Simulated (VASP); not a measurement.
# CdCu3 (Pm-3m) in VASP: single point with r2SCAN

Aim: the single point of CdCu3 with r2SCAN.

All numbers are computed with VASP 6.6.1; they aren't measurements. Logs are shortened: lines on timing, memory, paths and dates and some standing lists are left out, and cuts for length are marked.

## 1. The cell of the first run

Symmetry: Pm-3m, No. 221, cubic system. The conventional cell has a = 3.857 Å, b = 3.857 Å, c = 3.857 Å, α = 90.00°, β = 90.00°, γ = 90.00°. Within 3.6 Å of Cd (site symmetry m-3m) lie 12 Cu at 2.73 Å. Within 3.6 Å of Cu (site symmetry 4/mmm) lie 4 Cd at 2.73 Å and 8 Cu at 2.73 Å.

## 2. Single point, r2SCAN (14.34 Å³/atom)

POSCAR

```
CdCu3
1.0
    3.8570246995      0.0000000000      0.0000000000
    0.0000000000      3.8570246995      0.0000000000
    0.0000000000      0.0000000000      3.8570246995
Cd Cu
1 3
Direct
    0.0000000000      0.0000000000      0.0000000000
    0.0000000000      0.5000000000      0.5000000000
    0.5000000000      0.0000000000      0.5000000000
    0.5000000000      0.5000000000      0.0000000000
```

INCAR.step1

```
SYSTEM = CdCu3
ALGO = Normal
EDIFF = 1E-4
ENCUT = 520
GGA = PE
ISMEAR = 0
LASPH = .True.
LCHARG = .False.
LREAL = .False.
LWAVE = .True.
NBANDS = 30
NELM = 80
PREC = Accurate
SIGMA = 0.1
```

INCAR.step2

```
SYSTEM = CdCu3
ALGO = Normal
EDIFF = 1E-6
ENCUT = 520
ISIF = 2
ISMEAR = 0
ISTART = 1
LASPH = .True.
LCHARG = .False.
LMIXTAU = .True.
LREAL = .False.
LWAVE = .False.
METAGGA = R2SCAN
NBANDS = 30
NELM = 80
PREC = Accurate
SIGMA = 0.1
```

KPOINTS

```
k-points
0
Gamma
  12 12 12
  0 0 0
```

Potentials or basis: VASP PAW PBE potentials, release 64 (Cd, Cu).

Command:

```bash
cat potpaw_PBE.64/Cd/POTCAR potpaw_PBE.64/Cu/POTCAR > POTCAR
cp INCAR.step1 INCAR
mpirun -np 1 vasp_std > vasp.out
cp INCAR.step2 INCAR
mpirun -np 1 vasp_std > vasp.out
```

OUTCAR:

```text
SYSTEM = CdCu3
   EDIFF = 1E-6
   ENCUT = 520
   ISIF = 2
   ISMEAR = 0
   ISTART = 1
   LASPH = .True.
   LREAL = .False.
   METAGGA = R2SCAN
   NELM = 80
   PREC = Accurate

 ion  position               nearest neighbor table
   1  0.000  0.000  0.000-   2 2.73   3 2.73   4 2.73   2 2.73   3 2.73   2 2.73   4 2.73   2 2.73
                             3 2.73   4 2.73   3 2.73   4 2.73
   2  0.000  0.500  0.500-   1 2.73   3 2.73   4 2.73   1 2.73   4 2.73   1 2.73   3 2.73   1 2.73
                             3 2.73   4 2.73   4 2.73   3 2.73
   3  0.500  0.000  0.500-   1 2.73   2 2.73   4 2.73   1 2.73   4 2.73   2 2.73   4 2.73   4 2.73
                             1 2.73   2 2.73   1 2.73   2 2.73
   4  0.500  0.500  0.000-   1 2.73   2 2.73   3 2.73   2 2.73   3 2.73   1 2.73   3 2.73   3 2.73
                             1 2.73   2 2.73   2 2.73   1 2.73

  LATTYP: Found a simple cubic cell.
 ALAT       =     3.8570246995

  Lattice vectors:

 A1 = (   3.8570246995,   0.0000000000,   0.0000000000)
 A2 = (   0.0000000000,   3.8570246995,   0.0000000000)
 A3 = (   0.0000000000,   0.0000000000,   3.8570246995)

Analysis of symmetry for initial positions (statically):
=====================================================================
 Subroutine PRICEL returns:
 Original cell was already a primitive cell.

 Routine SETGRP: Setting up the symmetry group for a
 simple cubic supercell.

 Subroutine GETGRP returns: Found 48 space group operations
 (whereof 48 operations were pure point group operations)
 out of a pool of 48 trial point group operations.

The static configuration has the point symmetry O_h .

Analysis of symmetry for dynamics (positions and initial velocities):
=====================================================================
 Subroutine PRICEL returns:
 Original cell was already a primitive cell.

 Routine SETGRP: Setting up the symmetry group for a
 simple cubic supercell.

 Subroutine GETGRP returns: Found 48 space group operations
 (whereof 48 operations were pure point group operations)
 out of a pool of 48 trial point group operations.

The dynamic configuration has the point symmetry O_h .

 Subroutine INISYM returns: Found 48 space group operations
 (whereof 48 operations are pure point group operations),
[... 83 lines left out ...]
   number of dos      NEDOS =    301   number of ions     NIONS =      4
   total plane-waves  NPLWV =  27000
   dimension x,y,z NGX =    30 NGY =   30 NGZ =   30
   dimension x,y,z NGXF=    60 NGYF=   60 NGZF=   60
   ions per type =               1   3
   NGX,Y,Z   is equivalent  to a cutoff of  12.93, 12.93, 12.93 a.u.
   NGXF,Y,Z  is equivalent  to a cutoff of  25.86, 25.86, 25.86 a.u.
 SYSTEM =  CdCu3
   PREC   = accura    normal or accurate (medium, high low for compatibility)
   ISTART =      1    job   : 0-new  1-cont  2-samecut
   ICHARG =      0    charge: 1-file 2-atom 10-const
   ISPIN  =      1    spin polarized calculation?
   LNONCOLLINEAR =      F non collinear calculations
   LSORBIT =      F    spin-orbit coupling
   LASPH  =      T    aspherical Exc in radial PAW
   ENCUT  =  520.0 eV  38.22 Ry    6.18 a.u.   7.17  7.17  7.17*2*pi/ulx,y,z
   NELM   =     80;   NELMIN=  2; NELMDL=  0     # of ELM steps
   EDIFF  = 0.1E-05   stopping-criterion for ELM
   LREAL  =      F    real-space projection
[... 7 lines left out ...]
   TEBEG  =    0.0;   TEEND  =   0.0 temperature during run
   PSTRESS=    0.0 pullay stress
   NELECT =      45.0000    total number of electrons
   NUPDOWN=      -1.0000    fix difference up-down
   EMIN   =  10.00;   EMAX   =-10.00  energy-range for DOS
   EFERMI =   0.00;   METHOD = LEGACY
   ISMEAR =     0;   SIGMA  =   0.10  broadening in eV -4-tet -1-fermi 0-gaus
   EFERMI_NEDOS =   21; number of points for ismear=-14 and -15
   IALGO  =     38    algorithm
   IMIX   =      4    mixing-type and parameters
     AMIX     =   0.40;   BMIX     =  1.00
     AMIX_MAG =   1.60;   BMIX_MAG =  1.00
  volume/ion in A,a.u.               =      14.34        96.80
  Fermi-wavevector in a.u.,A,eV,Ry     =   1.509709  2.852936 31.010689  2.279221
  Thomas-Fermi vector in A             =   2.619995
   LORBIT       =      0    0 simple, 1 ext, 2 COOP (PROOUT), +10 PAW based schemes
   METAGGA = R2SCAN    functional components
   LHFCALC =     F    Hartree Fock is set to
   AEXX    =    0.0000 exact exchange contribution
   IVDW    =     0    specifies the selected vdW correction
   LEPSILON=     F    determine dielectric tensor
   LRPA    =     F    only Hartree local field effects (RPA)
 non-spin polarized calculation
 Gauss-broadening in eV      SIGMA  =   0.10
  energy-cutoff  :      520.00
  volume of cell :       57.38
 maximum number of plane-waves:      1568
 NGX is ok and might be reduce to    30
   NGX = 15   NGY = 15   NGZ = 15

 number of electron      44.9999897 magnetization

 Free energy of the ion-electron system (eV)
  ---------------------------------------------------
  ext. energy  EPLUGINS =         0.00000000
  ---------------------------------------------------
  free energy    TOTEN  =       -52.22416330 eV

  energy without entropy =      -52.21873703  energy(sigma->0) =      -52.22145016

 E-fermi :   5.5345     XC(G=0): -13.0247

 val. band max:        5.5317333768   @ k =   0.1667   0.1667   0.0833
 cond. band min:       5.5354628821   @ k =   0.3333   0.2500   0.0833
 fundamental gap:      0.0037295054
 Fermi energy:         5.5345324019

 k-point     1 :       0.0000    0.0000    0.0000
  band No.  band energies     occupation
      1      -3.9697      2.00000
      2      -3.9697      2.00000
      3      -3.8893      2.00000
      4      -3.6743      2.00000
      5      -3.6743      2.00000
      6      -3.6743      2.00000
[... 781 lines left out ...]
     29      15.1773      0.00000
     30      15.8471      0.00000

 [... further k-points ...]
[... 5 lines left out ...]
  --------------------------------------------------------------------------------------
  -------------------------------------------------------------------------------------
  Total       -2.0466749     -2.0466749     -2.0466749     -0.0000000      0.0000000     -0.0000000
  in kB      -57.1481518    -57.1481518    -57.1481518     -0.0000000      0.0000000     -0.0000000
  external PRESSURE =     -57.1481518 kB  Pullay stress =       0.0000000 kB

 VOLUME and BASIS-vectors are now :
 -----------------------------------------------------------------------------
  energy-cutoff  :      520.00
  volume of cell :       57.38
      direct lattice vectors                 reciprocal lattice vectors
     3.857024700  0.000000000  0.000000000     0.259267202  0.000000000  0.000000000
     0.000000000  3.857024700  0.000000000     0.000000000  0.259267202  0.000000000
     0.000000000  0.000000000  3.857024700     0.000000000  0.000000000  0.259267202

 POSITION                                       TOTAL-FORCE (eV/Angst)
 -----------------------------------------------------------------------------------
      0.00000      0.00000      0.00000         0.000000      0.000000      0.000000
      0.00000      1.92851      1.92851         0.000000      0.000000      0.000000
      1.92851      0.00000      1.92851         0.000000      0.000000      0.000000
      1.92851      1.92851      0.00000         0.000000      0.000000      0.000000
 -----------------------------------------------------------------------------------
    total drift:                                0.000000      0.000000     -0.000000

  FREE ENERGIE OF THE ION-ELECTRON SYSTEM (eV)
  ---------------------------------------------------
  free  energy   TOTEN  =       -52.2241632980 eV

  energy  without entropy=      -52.2187370280  energy(sigma->0) =      -52.22145016
```

OSZICAR.step1:

```text
N       E                     dE             d eps       ncg     rms          rms(c)
DAV:   1     0.385974760138E+03    0.38597E+03   -0.21112E+04  5256   0.239E+03
DAV:   2     0.188104969016E+02   -0.36716E+03   -0.34884E+03  5040   0.421E+02
DAV:   3    -0.133531857518E+02   -0.32164E+02   -0.30516E+02  5592   0.166E+02
DAV:   4    -0.140119788094E+02   -0.65879E+00   -0.65789E+00  6076   0.296E+01
DAV:   5    -0.140188367497E+02   -0.68579E-02   -0.68577E-02  6822   0.258E+00    0.152E+01
DAV:   6    -0.134421621569E+02    0.57667E+00   -0.27349E+01  5780   0.104E+02    0.856E+00
DAV:   7    -0.116674199237E+02    0.17747E+01   -0.66596E+00  5878   0.592E+01    0.408E+00
DAV:   8    -0.116781518325E+02   -0.10732E-01   -0.33402E-01  7598   0.586E+00    0.270E+00
DAV:   9    -0.116598058141E+02    0.18346E-01   -0.14968E-01  6390   0.792E+00    0.503E-01
DAV:  10    -0.116545167436E+02    0.52891E-02   -0.26742E-02  6254   0.357E+00    0.109E-01
DAV:  11    -0.116543916410E+02    0.12510E-03   -0.12123E-03  6648   0.630E-01    0.348E-02
DAV:  12    -0.116543776947E+02    0.13946E-04   -0.61391E-05  3534   0.107E-01
   1 F= -.11654378E+02 E0= -.11651615E+02  d E =-.552585E-02
```

It took 13 min on 1 thread of Intel Xeon 8259CL, shared host; peak memory 0.26 GiB.

Results:

```yaml
Free_energy: -52.2242 eV
Pressure: -5.7 GPa
Band_gap_on_the_k_mesh: zero (an odd number of electrons rules out a gap without spin polarisation)
```

Caveat: the cell stands under tension; the PAW data sets were made with another functional, which shifts forces and pressure a little.
